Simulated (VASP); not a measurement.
# CuNiAu: intraband terms of a metal's spectrum

CuNiAu, P3m1 (no. 156), 3 atoms in the cell. PBE, independent-particle dielectric function; PAW potentials Au, Cu, Ni (PBE set).

## Input

INCAR.step1:
```
SYSTEM = CuNiAu
  EDIFF = 1E-7
  ENCUT = 340
  ISMEAR = 1
  ISPIN = 2
  KPAR = 4
  LASPH = .TRUE.
  LCHARG = .TRUE.
  LMAXMIX = 4
  LWAVE = .FALSE.
  MAGMOM = 0 0.6 1
  PREC = Accurate
  SIGMA = 0.1
```

INCAR.step2:
```
SYSTEM = CuNiAu
  CSHIFT = 0.1
  EDIFF = 1E-6
  ENCUT = 340
  ICHARG = 11
  ISMEAR = 0
  ISPIN = 2
  KPAR = 4
  LASPH = .TRUE.
  LCHARG = .FALSE.
  LMAXMIX = 4
  LWAVE = .TRUE.
  MAGMOM = 0 0.6 1
  NBANDS = 38
  NEDOS = 3000
  OMEGAMAX = 30
  PREC = Accurate
  SIGMA = 0.3
```

INCAR.step3, as INCAR.step2 but for:
```
- LWAVE = .TRUE.
+ ALGO = None
+ ISTART = 1
+ LOPTICS = .TRUE.
+ LWAVE = .FALSE.
+ NELM = 1
```

INCAR.step4, as INCAR.step3 but for:
```
+ WPLASMAI = 0.03
```

INCAR.step5 to INCAR.step6 change the same tag again: WPLASMAI = 0.1, 0.3.

INCAR.step7, as INCAR.step6 but for:
```
- WPLASMAI = 0.3
+ RTIME = 1
```

INCAR.step8, as INCAR.step7 but for:
```
- RTIME = 1
+ RTIME = 5
```

INCAR.step9, as INCAR.step8 but for:
```
- RTIME = 5
+ LNABLA = .TRUE.
```

INCAR.step10, as INCAR.step9 but for:
```
- ISMEAR = 0
- LNABLA = .TRUE.
+ ISMEAR = -5
```

KPOINTS.step1:
```
k-points
0
Gamma
  11 11 4
```

KPOINTS.step2:
```
k-points
0
Gamma
  9 9 4
```

POSCAR:
```
CuNiAu
1.0
    2.7458229106      0.0000000000      0.0000000000
   -1.3729114553      2.3779523948      0.0000000000
    0.0000000000      0.0000000000      6.3409791168
Au Cu Ni
1 1 1
Direct
    0.3333333333      0.6666666667      0.9978560000
    0.0000000000      0.0000000000      0.3509230000
    0.6666666667      0.3333333333      0.6512210000
```

Commands (each step's output is kept before the next begins):
```
cat potpaw_PBE.64/Au/POTCAR potpaw_PBE.64/Cu/POTCAR potpaw_PBE.64/Ni/POTCAR > POTCAR
cp INCAR.step1 INCAR
cp KPOINTS.step1 KPOINTS
mpirun -np 4 vasp_std > vasp.out
cp INCAR.step2 INCAR
cp KPOINTS.step2 KPOINTS
mpirun -np 4 vasp_std > vasp.out
cp INCAR.step3 INCAR
mpirun -np 4 vasp_std > vasp.out
cp INCAR.step4 INCAR
mpirun -np 4 vasp_std > vasp.out
cp INCAR.step5 INCAR
mpirun -np 4 vasp_std > vasp.out
cp INCAR.step6 INCAR
mpirun -np 4 vasp_std > vasp.out
cp INCAR.step7 INCAR
mpirun -np 4 vasp_std > vasp.out
cp INCAR.step8 INCAR
mpirun -np 4 vasp_std > vasp.out
cp INCAR.step9 INCAR
mpirun -np 4 vasp_std > vasp.out
cp INCAR.step10 INCAR
mpirun -np 4 vasp_std > vasp.out
```

## Result

- Bands: 38

One ground state, settings moved in the last step alone:

| Settings | Plasma frequency (eV) | Im ε at 0.5 eV | Im ε at 1 eV | Im ε at 2 eV | Im ε at 4 eV | Time (s) |
|---|---|---|---|---|---|---|
| interband part alone | 5.13 | 52.6 | 34.5 | 18.2 | 6.8 | 14 |
| Drude term, WPLASMAI 0.03 | 5.13 | 58.9 | 35.3 | 18.3 | 6.8 | 11 |
| Drude term, WPLASMAI 0.1 | 5.13 | 72.8 | 37.1 | 18.5 | 6.8 | 10 |
| Drude term, WPLASMAI 0.3 | 5.13 | 99.1 | 41.7 | 19.1 | 6.9 | 10 |
| relaxation time RTIME 1 fs | 5.13 | 103.3 | 46.6 | 20.1 | 7.0 | 11 |
| relaxation time RTIME 5 fs | 5.13 | 78.5 | 37.9 | 18.6 | 6.8 | 10 |
| transversal form (LNABLA) | 3.81 | 28.1 | 19.6 | 10.8 | 5.2 | 11 |
| tetrahedron method | – | – | – | – | – | no result |

Limits: Spin-orbit coupling is left out, which can matter with atoms this heavy.

VASP 6.6.1 took 139 s on 4 cores (Intel Xeon Platinum 8259CL @ 2.50GHz (Skylake/Cascade Lake)), a shared host.
